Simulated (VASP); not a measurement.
Here is a VASP 6.6.1 calculation.

INCAR

```
SYSTEM = Y8Au7
  ALGO = Fast
  EDIFF = 1E-6
  ENCUT = 520
  GGA = PE
  ISIF = 2
  ISMEAR = 1
  LASPH = .TRUE.
  LCHARG = .FALSE.
  LREAL = Auto
  LWAVE = .FALSE.
  NBANDS = 96
  NELM = 80
  PREC = Accurate
  SIGMA = 0.15
```

File KPOINTS:

```
k-points
0
G
  2 2 2
  0 0 0
```

Contents of POSCAR:

```
Y8Au7
1.0
    7.2037280000      0.0000000000      0.0000000000
    0.0000000000      7.2037280000      0.0000000000
    0.0000000000      0.0000000000      7.2037280000
Au Y
7 8
Direct
   -0.0000977272      0.0003974331      0.0099731694
   -0.0001093878      0.0003153923      0.4926468628
   -0.0001356242      0.5002774952      0.0393210293
   -0.0001161898      0.5004912734      0.4648783241
    0.4998906122      0.0003707802      0.8795133575
    0.4998828384      0.5003542610      0.0099494317
    0.4998850595      0.5003568985      0.4926678242
    0.2549424409      0.2453140929      0.2497449931
    0.2412778495      0.2589925661      0.7410755931
    0.2549618753      0.7554326038      0.2496834972
    0.2412577210      0.7417574622      0.7410978038
    0.7448144905      0.2453061804      0.2497533222
    0.7585258633      0.2589703553      0.7410826727
    0.7448246241      0.7554367683      0.2496642016
    0.7584946294      0.7417389996      0.7410740661
```

Potentials or basis: VASP PAW PBE potentials, release 64 (Au, Y_sv).

The run is started by

```bash
$ cat potpaw_PBE.64/Au/POTCAR potpaw_PBE.64/Y_sv/POTCAR > POTCAR
$ mpirun -np 1 vasp_std > vasp.out
```

Task: What does it give for the pressure?

Result: -0.6 GPa.

Task: Estimate the largest force.

Result: 1.658 eV/Å.

Task: Estimate the band gap on the k mesh.

Result: None (metal or under the smearing width).

Forces in eV/Å, atoms in the order of the input:
```
Au   0.000  0.000 -0.102
Au   0.000  0.000 -0.047
Au   0.000  0.002 -0.094
Au   0.000 -0.001 -0.004
Au   0.000 -0.001  1.658
Au   0.000  0.000 -0.102
Au   0.000  0.000 -0.047
Y   -0.033  0.033 -0.107
Y    0.151 -0.151 -0.208
Y   -0.033 -0.033 -0.107
Y    0.151  0.151 -0.209
Y    0.033  0.033 -0.107
Y   -0.152 -0.151 -0.208
Y    0.033 -0.033 -0.107
Y   -0.151  0.151 -0.209
```

Caveat: the k mesh is coarse (spacing up to 0.44 Å⁻¹), so the values aren't converged. The run has no spin-orbit coupling, so splittings on Au are missing.

The PBE single point behind this (15 atoms in its input) took 10 min (wall time) on one MPI rank of Intel Xeon 6975P-C (Granite Rapids). The host was shared with other jobs, which can slow a run.
